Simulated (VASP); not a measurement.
## Gap of Bi2S2O, level by level

How does the gap of Bi2S2O depend on the functional? The levels: LDA, PBEsol, r2SCAN, TB-mBJ, SCAN, LAK, HSE06, PBEsol + SOC and TB-mBJ + SOC. LASPH is on for some levels and off for others; the table marks which. The start is a computed cell from the Materials Project.

Calculated with VASP 6.6.1; LDA; plane waves and PAW (Bi_d, S, O), in the first sound run; inputs show where later runs differ.

Report form: the programs' logs are mostly left out.

### Step 1. Set-up

The structure is tetragonal, space group P4/nmm (No. 129). Conventional cell: a = 3.954 Å, b = 3.954 Å, c = 14.051 Å, α = 90.00°, β = 90.00°, γ = 90.00°. Nearest to Bi lie 5 S at 2.52 to 2.82 Å. Nearest to Bi lie 4 O at 2.34 Å and 4 S at 3.12 Å. S has 4 Bi at 2.82 Å nearest. Nearest to S lie 5 Bi at 2.52 to 3.12 Å. Nearest to O lie 4 Bi at 2.34 Å. Farther neighbours and most contacts between anions are not listed.

Coordinates:

```xyz
10
Lattice="3.9541 0.0000 0.0000 0.0000 3.9541 0.0000 0.0000 0.0000 14.0506" Properties=species:S:1:pos:R:3 pbc="T T T"
Bi    0.0000    1.9771   12.1748
Bi    1.9771    0.0000    1.8758
Bi    1.9771    0.0000    8.2771
Bi    0.0000    1.9771    5.7735
S     1.9771    0.0000   12.5656
S     0.0000    1.9771    1.4850
S     0.0000    1.9771    9.6596
S     1.9771    0.0000    4.3910
O     0.0000    0.0000    7.0253
O     1.9771    1.9771    7.0253
```

### Step 2. Bands with LDA, k 4×4×1

Levels along the symmetry lines show where the bands peak and cross; KPOINTS_OPT computes them in the converged potential. LDA, the lowest rung, knows the local density alone.

INCAR

```
SYSTEM = Bi2S2O
PREC = Accurate
ENCUT = 520
EDIFF = 1E-06
NELM = 100
ISMEAR = 0
SIGMA = 0.02
LREAL = .FALSE.
ALGO = Normal
GGA = CA
NBANDS = 73
LORBIT = 11
LWAVE = .FALSE.
LCHARG = .FALSE.
KPAR = 2
NCORE = 4
```

POSCAR

```
Bi2S2O
1.0
    3.9541013900      0.0000000000      0.0000000000
    0.0000000000      3.9541013900      0.0000000000
    0.0000000000      0.0000000000     14.0505795800
Bi S O
4 4 2
Direct
    0.0000000000      0.5000000000      0.8664958300
    0.5000000000      0.0000000000      0.1335041700
    0.5000000000      0.0000000000      0.5890931400
    0.0000000000      0.5000000000      0.4109068600
    0.5000000000      0.0000000000      0.8943134100
    0.0000000000      0.5000000000      0.1056865900
    0.0000000000      0.5000000000      0.6874875200
    0.5000000000      0.0000000000      0.3125124800
    0.0000000000      0.0000000000      0.5000000000
    0.5000000000      0.5000000000      0.5000000000
```

KPOINTS

```
Automatic mesh
0
Gamma
4 4 1
0 0 0
```

KPOINTS_OPT

```
Line mode
12
Line-mode
Reciprocal
  0.00000000   0.00000000   0.00000000 GAMMA
  0.00000000   0.50000000   0.00000000 X

  0.00000000   0.50000000   0.00000000 X
  0.50000000   0.50000000   0.00000000 M

  0.50000000   0.50000000   0.00000000 M
  0.00000000   0.00000000   0.00000000 GAMMA

  0.00000000   0.00000000   0.00000000 GAMMA
  0.00000000   0.00000000   0.50000000 Z

  0.00000000   0.00000000   0.50000000 Z
  0.00000000   0.50000000   0.50000000 R

  0.00000000   0.50000000   0.50000000 R
  0.50000000   0.50000000   0.50000000 A

  0.50000000   0.50000000   0.50000000 A
  0.00000000   0.00000000   0.50000000 Z

  0.00000000   0.50000000   0.00000000 X
  0.00000000   0.50000000   0.50000000 R

  0.50000000   0.50000000   0.00000000 M
  0.50000000   0.50000000   0.50000000 A
```

PAW data sets: Bi_d, S and O (PBE family, release 64).

On the command line:

```sh
$ mpirun -np 8 vasp_std
```

Run time: 70 s. Hardware: 8 MPI ranks of Intel Xeon 6975P-C (Granite Rapids), shared host; peak memory 1.6 GiB; 8.3 min of CPU time.

Spin-orbit coupling is off here; with elements this heavy it splits and shifts levels by tenths of an eV or more. The PAW data sets were made with PBE, though LDA sets exist; this is a small mismatch. At this level the cell is under a tension of 3.1 GPa, so at these settings it is away from equilibrium.

This step gave:

```yaml
scf_cycles: 14
electrons: 96
bands: 73
irreducible_k_points: 6
symmetry_operations: 16
free_energy_toten: -55.5703 eV
fermi_energy: 5.593 eV
pressure: -3.093 GPa
metallic: no
least_gap_on_mesh_and_path: 0.8690 eV
least_direct_gap_on_mesh_and_path: 0.8690 eV
valence_top_at_k: 0, 0.4545, 0
conduction_bottom_at_k: 0, 0.4545, 0
least_direct_gap_at_k: 0, 0.4545, 0
```

Electronic bands along the path, in eV, zero at the valence-band top; v1 is the highest filled band, c1 the lowest empty one:

```
          point     v4     v3     v2     v1    c1    c2    c3    c4
              Γ  -1.01  -0.95  -0.81  -0.81  1.27  1.99  3.76  3.91
0.45 of the way  -0.98  -0.90  -0.72  -0.71  2.64  2.64  2.75  2.94
              X  -0.53  -0.53  -0.02  -0.02  0.89  0.89  1.44  1.44
0.45 of the way  -1.18  -1.18  -0.79  -0.79  2.49  2.49  3.29  3.29
              M  -1.52  -1.52  -1.19  -1.19  2.77  2.77  3.85  3.85
0.45 of the way  -1.23  -1.13  -0.54  -0.50  1.94  2.13  2.33  3.33
              Γ  -1.01  -0.95  -0.81  -0.81  1.27  1.99  3.76  3.91
0.45 of the way  -1.12  -0.89  -0.80  -0.80  1.31  2.05  3.72  3.94
              Z  -1.15  -0.91  -0.79  -0.79  1.38  2.10  3.70  3.99
0.45 of the way  -1.00  -0.75  -0.70  -0.62  2.50  2.70  2.93  3.08
              R  -0.56  -0.56  -0.02  -0.02  0.89  0.89  1.43  1.43
0.55 of the way  -1.27  -1.27  -1.22  -1.22  2.94  2.94  3.13  3.13
              A  -1.57  -1.57  -1.06  -1.06  2.95  2.95  3.60  3.60
0.55 of the way  -0.80  -0.80  -0.49  -0.26  1.48  1.58  2.21  3.53
              Z  -1.15  -0.91  -0.79  -0.79  1.38  2.10  3.70  3.99
      jump to X  -0.53  -0.53  -0.02  -0.02  0.89  0.89  1.44  1.44
0.45 of the way  -0.54  -0.54  -0.02  -0.02  0.89  0.89  1.44  1.44
              R  -0.56  -0.56  -0.02  -0.02  0.89  0.89  1.43  1.43
      jump to M  -1.52  -1.52  -1.19  -1.19  2.77  2.77  3.85  3.85
0.45 of the way  -1.54  -1.54  -1.13  -1.13  2.84  2.84  3.72  3.72
              A  -1.57  -1.57  -1.06  -1.06  2.95  2.95  3.60  3.60
```

Of the projections kept (Bi, S, O), the largest for each band there; the rest of the weight can lie on other orbitals:

| point | v4 | v3 | v2 | v1 | c1 | c2 | c3 | c4 |
| --- | --- | --- | --- | --- | --- | --- | --- | --- |
| Γ | S 0.91 | S 0.81 | S 0.85 | S 0.85 | Bi 0.80 | Bi 0.76 | Bi 0.60 | Bi 0.74 |
| X | S 0.56 | S 0.56 | S 0.64 | S 0.64 | Bi 0.61 | Bi 0.61 | Bi 0.86 | Bi 0.86 |
| M | S 0.60 | S 0.60 | S 0.90 | S 0.90 | Bi 0.69 | Bi 0.69 | Bi 0.59 | Bi 0.59 |
| Γ | S 0.91 | S 0.81 | S 0.85 | S 0.85 | Bi 0.80 | Bi 0.76 | Bi 0.60 | Bi 0.74 |
| Z | S 0.63 | S 0.93 | S 0.86 | S 0.86 | Bi 0.79 | Bi 0.75 | Bi 0.57 | Bi 0.75 |
| R | S 0.53 | S 0.53 | S 0.65 | S 0.65 | Bi 0.61 | Bi 0.61 | Bi 0.86 | Bi 0.86 |

Force by atom:

```
atom  x (eV/Å)  y (eV/Å)  z (eV/Å)   size
 Bi1     0.000     0.000     0.031  0.031
 Bi2     0.000     0.000    -0.031  0.031
 Bi3     0.000     0.000     0.022  0.022
 Bi4     0.000     0.000    -0.022  0.022
  S5     0.000     0.000     0.088  0.088
  S6     0.000     0.000    -0.088  0.088
  S7     0.000     0.000    -0.175  0.175
  S8     0.000     0.000     0.175  0.175
  O9     0.000     0.000     0.000  0.000
 O10     0.000     0.000     0.000  0.000
```

The gap is 0.87 eV, direct.

### Step 3. Bands with PBEsol, k 4×4×1

This step: PBEsol; plane waves and PAW (Bi_d, S, O) (VASP 6.6.1).

PBEsol restores the gradient expansion of exchange and is tuned for the cells of solids.

INCAR, as its differences from that of step 2:

```diff
@@ -9,3 +9,3 @@
 ALGO = Normal
-GGA = CA
+GGA = PS
 NBANDS = 73
```

POSCAR is that of step 2.

KPOINTS is that of step 2.

KPOINTS_OPT is that of step 2.

On the command line:

```sh
$ mpirun -np 8 vasp_std
```

Wall time 71 s (8 MPI ranks); peak memory 1.7 GiB.

The PAW data sets were made with PBE, which is usual practice but a small mismatch for other functionals.

Numbers from this step:

- free energy (TOTEN): -52.1559 eV
- Fermi energy: 5.694 eV
- pressure: -1.309 GPa
- least gap on mesh and path: 0.9030 eV
- least direct gap on mesh and path: 0.9030 eV

The electronic bands at the labelled points (eV, zero at the valence-band top; v1 is the highest filled band, c1 the lowest empty one):

| point | v4 | v3 | v2 | v1 | c1 | c2 | c3 | c4 |
| --- | --- | --- | --- | --- | --- | --- | --- | --- |
| Γ | -1.02 | -0.95 | -0.80 | -0.80 | 1.33 | 2.08 | 3.81 | 3.98 |
| 0.45 of the way | -0.98 | -0.89 | -0.71 | -0.70 | 2.68 | 2.71 | 2.80 | 2.99 |
| X | -0.52 | -0.52 | -0.02 | -0.02 | 0.92 | 0.92 | 1.48 | 1.48 |
| 0.45 of the way | -1.17 | -1.17 | -0.79 | -0.79 | 2.53 | 2.53 | 3.34 | 3.34 |
| M | -1.51 | -1.51 | -1.20 | -1.20 | 2.81 | 2.81 | 3.90 | 3.90 |
| 0.45 of the way | -1.24 | -1.13 | -0.53 | -0.49 | 1.98 | 2.18 | 2.37 | 3.39 |
| Γ | -1.02 | -0.95 | -0.80 | -0.80 | 1.33 | 2.08 | 3.81 | 3.98 |
| 0.45 of the way | -1.12 | -0.90 | -0.79 | -0.79 | 1.37 | 2.14 | 3.77 | 4.01 |
| Z | -1.14 | -0.92 | -0.78 | -0.78 | 1.43 | 2.20 | 3.75 | 4.06 |
| 0.45 of the way | -0.99 | -0.74 | -0.70 | -0.61 | 2.54 | 2.75 | 3.00 | 3.12 |
| R | -0.55 | -0.55 | -0.02 | -0.02 | 0.92 | 0.92 | 1.48 | 1.48 |
| 0.55 of the way | -1.26 | -1.26 | -1.22 | -1.22 | 2.98 | 2.98 | 3.17 | 3.17 |
| A | -1.52 | -1.52 | -1.06 | -1.06 | 2.99 | 2.99 | 3.66 | 3.66 |
| 0.55 of the way | -0.81 | -0.79 | -0.49 | -0.26 | 1.52 | 1.63 | 2.27 | 3.60 |
| Z | -1.14 | -0.92 | -0.78 | -0.78 | 1.43 | 2.20 | 3.75 | 4.06 |
| jump to X | -0.52 | -0.52 | -0.02 | -0.02 | 0.92 | 0.92 | 1.48 | 1.48 |
| 0.45 of the way | -0.53 | -0.53 | -0.02 | -0.02 | 0.92 | 0.92 | 1.48 | 1.48 |
| R | -0.55 | -0.55 | -0.02 | -0.02 | 0.92 | 0.92 | 1.48 | 1.48 |
| jump to M | -1.51 | -1.51 | -1.20 | -1.20 | 2.81 | 2.81 | 3.90 | 3.90 |
| 0.45 of the way | -1.52 | -1.52 | -1.14 | -1.14 | 2.88 | 2.88 | 3.78 | 3.78 |
| A | -1.52 | -1.52 | -1.06 | -1.06 | 2.99 | 2.99 | 3.66 | 3.66 |

Of the projections kept (Bi, S, O), the largest for each band there; the rest of the weight can lie on other orbitals:

```
point      v4      v3      v2      v1       c1       c2       c3       c4
    Γ  S 0.91  S 0.81  S 0.86  S 0.86  Bi 0.81  Bi 0.77  Bi 0.61  Bi 0.75
    X  S 0.55  S 0.55  S 0.64  S 0.64  Bi 0.61  Bi 0.61  Bi 0.87  Bi 0.87
    M  S 0.60  S 0.60  S 0.90  S 0.90  Bi 0.69  Bi 0.69  Bi 0.60  Bi 0.60
    Γ  S 0.91  S 0.81  S 0.86  S 0.86  Bi 0.81  Bi 0.77  Bi 0.61  Bi 0.75
    Z  S 0.61  S 0.93  S 0.86  S 0.86  Bi 0.80  Bi 0.76  Bi 0.58  Bi 0.76
    R  S 0.52  S 0.52  S 0.65  S 0.65  Bi 0.61  Bi 0.61  Bi 0.87  Bi 0.87
```

Force by atom:

| atom | x (eV/Å) | y (eV/Å) | z (eV/Å) | size |
| --- | --- | --- | --- | --- |
| Bi1 | 0.000 | 0.000 | 0.051 | 0.051 |
| Bi2 | 0.000 | 0.000 | -0.051 | 0.051 |
| Bi3 | 0.000 | 0.000 | 0.204 | 0.204 |
| Bi4 | 0.000 | 0.000 | -0.204 | 0.204 |
| S5 | 0.000 | 0.000 | 0.093 | 0.093 |
| S6 | 0.000 | 0.000 | -0.093 | 0.093 |
| S7 | 0.000 | 0.000 | -0.163 | 0.163 |
| S8 | 0.000 | 0.000 | 0.163 | 0.163 |
| O9 | 0.000 | 0.000 | 0.000 | 0.000 |
| O10 | 0.000 | 0.000 | 0.000 | 0.000 |

The gap is 0.90 eV, direct. Against LDA that is +0.03 eV; the cost is about the same.

### Step 4. Bands with r2SCAN, k 4×4×1

This step: r2SCAN; plane waves and PAW (Bi_d, S, O) (VASP 6.6.1).

r2SCAN adds the kinetic-energy density, costs more than a GGA and is run with LASPH.

INCAR, as its differences from that of step 3:

```diff
@@ -9,3 +9,4 @@
 ALGO = Normal
-GGA = PS
+METAGGA = R2SCAN
+LASPH = .TRUE.
 NBANDS = 73
```

POSCAR is that of step 3.

KPOINTS is that of step 3.

KPOINTS_OPT is that of step 3.

On the command line:

```sh
$ mpirun -np 8 vasp_std
```

Run time: 3.4 min. Hardware: 8 MPI ranks; peak memory 1.7 GiB; 24 min of CPU time.

The electronic bands at the labelled points (eV, zero at the valence-band top; v1 is the highest filled band, c1 the lowest empty one):

```
          point     v4     v3     v2     v1    c1    c2    c3    c4
              Γ  -1.15  -1.06  -0.92  -0.92  1.71  2.49  4.13  4.36
0.45 of the way  -1.08  -0.97  -0.83  -0.77  3.00  3.08  3.14  3.24
              X  -0.56  -0.56  -0.01  -0.01  1.19  1.19  1.63  1.63
0.45 of the way  -1.26  -1.26  -0.89  -0.89  2.88  2.88  3.66  3.66
              M  -1.64  -1.64  -1.34  -1.34  3.19  3.19  4.26  4.26
0.45 of the way  -1.38  -1.19  -0.61  -0.56  2.22  2.56  2.61  3.73
              Γ  -1.15  -1.06  -0.92  -0.92  1.71  2.49  4.13  4.36
0.45 of the way  -1.22  -1.04  -0.91  -0.91  1.74  2.55  4.11  4.39
              Z  -1.24  -1.07  -0.90  -0.90  1.80  2.60  4.11  4.45
0.45 of the way  -1.10  -0.84  -0.82  -0.68  2.87  3.08  3.36  3.41
              R  -0.59  -0.59  -0.01  -0.01  1.19  1.19  1.63  1.63
0.55 of the way  -1.38  -1.38  -1.34  -1.34  3.34  3.34  3.52  3.52
              A  -1.68  -1.68  -1.21  -1.21  3.37  3.37  4.05  4.05
0.55 of the way  -0.89  -0.86  -0.54  -0.34  1.78  1.86  2.64  3.99
              Z  -1.24  -1.07  -0.90  -0.90  1.80  2.60  4.11  4.45
      jump to X  -0.56  -0.56  -0.01  -0.01  1.19  1.19  1.63  1.63
0.45 of the way  -0.57  -0.57  -0.01  -0.01  1.19  1.19  1.63  1.63
              R  -0.59  -0.59  -0.01  -0.01  1.19  1.19  1.63  1.63
      jump to M  -1.64  -1.64  -1.34  -1.34  3.19  3.19  4.26  4.26
0.45 of the way  -1.66  -1.66  -1.28  -1.28  3.26  3.26  4.16  4.16
              A  -1.68  -1.68  -1.21  -1.21  3.37  3.37  4.05  4.05
```

Of the projections kept (Bi, S, O), the largest for each band there; the rest of the weight can lie on other orbitals:

| point | v4 | v3 | v2 | v1 | c1 | c2 | c3 | c4 |
| --- | --- | --- | --- | --- | --- | --- | --- | --- |
| Γ | S 0.91 | S 0.80 | S 0.86 | S 0.86 | Bi 0.82 | Bi 0.79 | Bi 0.62 | Bi 0.76 |
| X | S 0.53 | S 0.53 | S 0.65 | S 0.65 | Bi 0.65 | Bi 0.65 | Bi 0.88 | Bi 0.88 |
| M | S 0.61 | S 0.61 | S 0.89 | S 0.89 | Bi 0.71 | Bi 0.71 | Bi 0.61 | Bi 0.61 |
| Γ | S 0.91 | S 0.80 | S 0.86 | S 0.86 | Bi 0.82 | Bi 0.79 | Bi 0.62 | Bi 0.76 |
| Z | S 0.64 | S 0.94 | S 0.87 | S 0.87 | Bi 0.82 | Bi 0.78 | Bi 0.59 | Bi 0.77 |
| R | S 0.51 | S 0.51 | S 0.65 | S 0.65 | Bi 0.65 | Bi 0.65 | Bi 0.88 | Bi 0.88 |

The gap is 1.18 eV, direct. Against LDA that is +0.31 eV; this run took 2.9 times the core time.

### Step 5. Bands with TB-mBJ, k 4×4×1

This step: TB-mBJ; plane waves and PAW (Bi_d, S, O) (VASP 6.6.1).

TB-mBJ is a local potential fitted to gaps: it costs far less than a hybrid but gives no energy.

INCAR, as its differences from that of step 4:

```diff
@@ -4,3 +4,3 @@
 EDIFF = 1E-06
-NELM = 100
+NELM = 150
 ISMEAR = 0
@@ -9,3 +9,3 @@
 ALGO = Normal
-METAGGA = R2SCAN
+METAGGA = MBJ
 LASPH = .TRUE.
```

POSCAR is that of step 4.

KPOINTS is that of step 4.

KPOINTS_OPT is that of step 4.

On the command line:

```sh
$ mpirun -np 8 vasp_std
```

Run time: 1.8 min. Hardware: 8 MPI ranks.

The run ended with an error.

VASP's message: “EDDAV: Call to ZHEGV failed. Returncode = 7 1 8”. No number of this run is used.

### Step 6. Bands with SCAN, k 4×4×1

This step: SCAN; plane waves and PAW (Bi_d, S, O) (VASP 6.6.1).

SCAN adds the kinetic-energy density; it is numerically more delicate than r2SCAN.

INCAR, as its differences from that of step 5:

```diff
@@ -4,3 +4,3 @@
 EDIFF = 1E-06
-NELM = 150
+NELM = 100
 ISMEAR = 0
@@ -9,3 +9,3 @@
 ALGO = Normal
-METAGGA = MBJ
+METAGGA = SCAN
 LASPH = .TRUE.
```

POSCAR is that of step 5.

KPOINTS is that of step 5.

KPOINTS_OPT is that of step 5.

On the command line:

```sh
$ mpirun -np 8 vasp_std
```

The job ended after 3.5 min (8 MPI ranks; peak memory 1.7 GiB).

Electronic bands along the path, in eV, zero at the valence-band top; v1 is the highest filled band, c1 the lowest empty one:

| point | v4 | v3 | v2 | v1 | c1 | c2 | c3 | c4 |
| --- | --- | --- | --- | --- | --- | --- | --- | --- |
| Γ | -1.15 | -1.07 | -0.95 | -0.95 | 1.55 | 2.33 | 3.95 | 4.12 |
| 0.45 of the way | -1.12 | -1.02 | -0.86 | -0.81 | 2.87 | 2.92 | 2.99 | 3.03 |
| X | -0.61 | -0.61 | 0.00 | 0.00 | 1.03 | 1.03 | 1.38 | 1.38 |
| 0.45 of the way | -1.30 | -1.30 | -0.92 | -0.92 | 2.73 | 2.73 | 3.50 | 3.50 |
| M | -1.66 | -1.66 | -1.34 | -1.34 | 3.06 | 3.06 | 4.08 | 4.08 |
| 0.45 of the way | -1.37 | -1.21 | -0.64 | -0.59 | 2.03 | 2.35 | 2.41 | 3.57 |
| Γ | -1.15 | -1.07 | -0.95 | -0.95 | 1.55 | 2.33 | 3.95 | 4.12 |
| 0.45 of the way | -1.23 | -1.04 | -0.95 | -0.95 | 1.58 | 2.39 | 3.92 | 4.15 |
| Z | -1.26 | -1.08 | -0.94 | -0.94 | 1.64 | 2.45 | 3.93 | 4.21 |
| 0.45 of the way | -1.14 | -0.88 | -0.85 | -0.72 | 2.72 | 2.92 | 3.15 | 3.26 |
| R | -0.63 | -0.63 | 0.00 | 0.00 | 1.04 | 1.04 | 1.38 | 1.38 |
| 0.55 of the way | -1.40 | -1.40 | -1.36 | -1.36 | 3.18 | 3.18 | 3.36 | 3.36 |
| A | -1.70 | -1.70 | -1.21 | -1.21 | 3.21 | 3.21 | 3.87 | 3.87 |
| 0.55 of the way | -0.90 | -0.89 | -0.54 | -0.36 | 1.55 | 1.64 | 2.41 | 3.83 |
| Z | -1.26 | -1.08 | -0.94 | -0.94 | 1.64 | 2.45 | 3.93 | 4.21 |
| jump to X | -0.61 | -0.61 | 0.00 | 0.00 | 1.03 | 1.03 | 1.38 | 1.38 |
| 0.45 of the way | -0.62 | -0.62 | 0.00 | 0.00 | 1.03 | 1.03 | 1.38 | 1.38 |
| R | -0.63 | -0.63 | 0.00 | 0.00 | 1.04 | 1.04 | 1.38 | 1.38 |
| jump to M | -1.66 | -1.66 | -1.34 | -1.34 | 3.06 | 3.06 | 4.08 | 4.08 |
| 0.45 of the way | -1.68 | -1.68 | -1.28 | -1.28 | 3.12 | 3.12 | 3.98 | 3.98 |
| A | -1.70 | -1.70 | -1.21 | -1.21 | 3.21 | 3.21 | 3.87 | 3.87 |

Of the projections kept (Bi, S, O), the largest for each band there; the rest of the weight can lie on other orbitals:

| point | v4 | v3 | v2 | v1 | c1 | c2 | c3 | c4 |
| --- | --- | --- | --- | --- | --- | --- | --- | --- |
| Γ | S 0.91 | S 0.81 | S 0.86 | S 0.86 | Bi 0.82 | Bi 0.79 | Bi 0.61 | Bi 0.75 |
| X | S 0.54 | S 0.54 | S 0.65 | S 0.65 | Bi 0.63 | Bi 0.63 | Bi 0.86 | Bi 0.86 |
| M | S 0.61 | S 0.61 | S 0.90 | S 0.90 | Bi 0.69 | Bi 0.69 | Bi 0.61 | Bi 0.61 |
| Γ | S 0.91 | S 0.81 | S 0.86 | S 0.86 | Bi 0.82 | Bi 0.79 | Bi 0.61 | Bi 0.75 |
| Z | S 0.67 | S 0.94 | S 0.86 | S 0.86 | Bi 0.81 | Bi 0.78 | Bi 0.59 | Bi 0.75 |
| R | S 0.52 | S 0.52 | S 0.65 | S 0.65 | Bi 0.64 | Bi 0.64 | Bi 0.86 | Bi 0.86 |

The gap is 1.02 eV, direct. Against LDA that is +0.15 eV; this run took 3.0 times the core time.

### Step 7. Bands with LAK, k 4×4×1

This step: LAK; plane waves and PAW (Bi_d, S, O) (VASP 6.6.1).

LAK is a meta-GGA built to open gaps without exact exchange.

INCAR, as its differences from that of step 6:

```diff
@@ -9,3 +9,3 @@
 ALGO = Normal
-METAGGA = SCAN
+METAGGA = LAK
 LASPH = .TRUE.
```

POSCAR is that of step 6.

KPOINTS is that of step 6.

KPOINTS_OPT is that of step 6.

On the command line:

```sh
$ mpirun -np 8 vasp_std
```

Wall time 3.4 min (8 MPI ranks); peak memory 1.7 GiB.

At this level the cell is under a pressure of 4.3 GPa, so at these settings it is away from equilibrium.

Electronic bands along the path, in eV, zero at the valence-band top; v1 is the highest filled band, c1 the lowest empty one:

```csv
point,v4,v3,v2,v1,c1,c2,c3,c4
Γ,-1.17,-1.07,-0.90,-0.90,2.03,2.83,4.37,4.63
0.45 of the way,-1.06,-0.93,-0.82,-0.74,3.24,3.37,3.40,3.44
X,-0.53,-0.53,0.00,0.00,1.47,1.47,1.80,1.80
0.45 of the way,-1.21,-1.21,-0.88,-0.88,3.16,3.16,3.89,3.89
M,-1.59,-1.59,-1.35,-1.35,3.52,3.52,4.51,4.51
0.45 of the way,-1.36,-1.16,-0.59,-0.55,2.43,2.79,2.88,3.99
Γ,-1.17,-1.07,-0.90,-0.90,2.03,2.83,4.37,4.63
0.45 of the way,-1.22,-1.06,-0.90,-0.90,2.06,2.88,4.35,4.67
Z,-1.21,-1.11,-0.89,-0.89,2.12,2.93,4.38,4.74
0.45 of the way,-1.07,-0.82,-0.81,-0.65,3.13,3.34,3.54,3.70
R,-0.55,-0.55,-0.01,-0.01,1.48,1.48,1.80,1.80
0.55 of the way,-1.36,-1.36,-1.31,-1.31,3.61,3.61,3.78,3.78
A,-1.60,-1.60,-1.23,-1.23,3.68,3.68,4.31,4.31
0.55 of the way,-0.90,-0.83,-0.54,-0.34,2.02,2.09,2.95,4.27
Z,-1.21,-1.11,-0.89,-0.89,2.12,2.93,4.38,4.74
jump to X,-0.53,-0.53,0.00,0.00,1.47,1.47,1.80,1.80
0.45 of the way,-0.54,-0.54,0.00,0.00,1.47,1.47,1.80,1.80
R,-0.55,-0.55,-0.01,-0.01,1.48,1.48,1.80,1.80
jump to M,-1.59,-1.59,-1.35,-1.35,3.52,3.52,4.51,4.51
0.45 of the way,-1.60,-1.60,-1.30,-1.30,3.58,3.58,4.42,4.42
A,-1.60,-1.60,-1.23,-1.23,3.68,3.68,4.31,4.31
```

Of the projections kept (Bi, S, O), the largest for each band there; the rest of the weight can lie on other orbitals:

| point | v4 | v3 | v2 | v1 | c1 | c2 | c3 | c4 |
| --- | --- | --- | --- | --- | --- | --- | --- | --- |
| Γ | S 0.90 | S 0.80 | S 0.87 | S 0.87 | Bi 0.83 | Bi 0.80 | Bi 0.63 | Bi 0.77 |
| X | S 0.51 | S 0.51 | S 0.65 | S 0.65 | Bi 0.67 | Bi 0.67 | Bi 0.89 | Bi 0.89 |
| M | S 0.61 | S 0.61 | S 0.89 | S 0.89 | Bi 0.72 | Bi 0.72 | Bi 0.62 | Bi 0.62 |
| Γ | S 0.90 | S 0.80 | S 0.87 | S 0.87 | Bi 0.83 | Bi 0.80 | Bi 0.63 | Bi 0.77 |
| Z | S 0.62 | S 0.94 | S 0.87 | S 0.87 | Bi 0.82 | Bi 0.80 | Bi 0.60 | Bi 0.78 |
| R | S 0.50 | S 0.50 | S 0.65 | S 0.65 | Bi 0.67 | Bi 0.67 | Bi 0.89 | Bi 0.89 |

The gap is 1.46 eV, direct. Against LDA that is +0.59 eV; this run took 2.9 times the core time.

(Part 1 of 2 ends here.)

[Lines on the potential files, build, host, timing and source positions are cut from VASP's logs without a mark.]

[Logs are printed without paths, hosts, clocks, repeated set-up lines and the standing remarks that a program may print on its own settings, such as how far it seeks lower states.]

[Hosts, paths, dates, database ids (printed as entryN), source tags and the programs' standing remarks are cut or masked in the printed files.]

[A measured line is paired with the nearest computed mode of its activity, which favours agreement.]

[In band tables of VASP the shares of atoms and orbitals are scaled to a sum of 1 inside the atoms' spheres.]
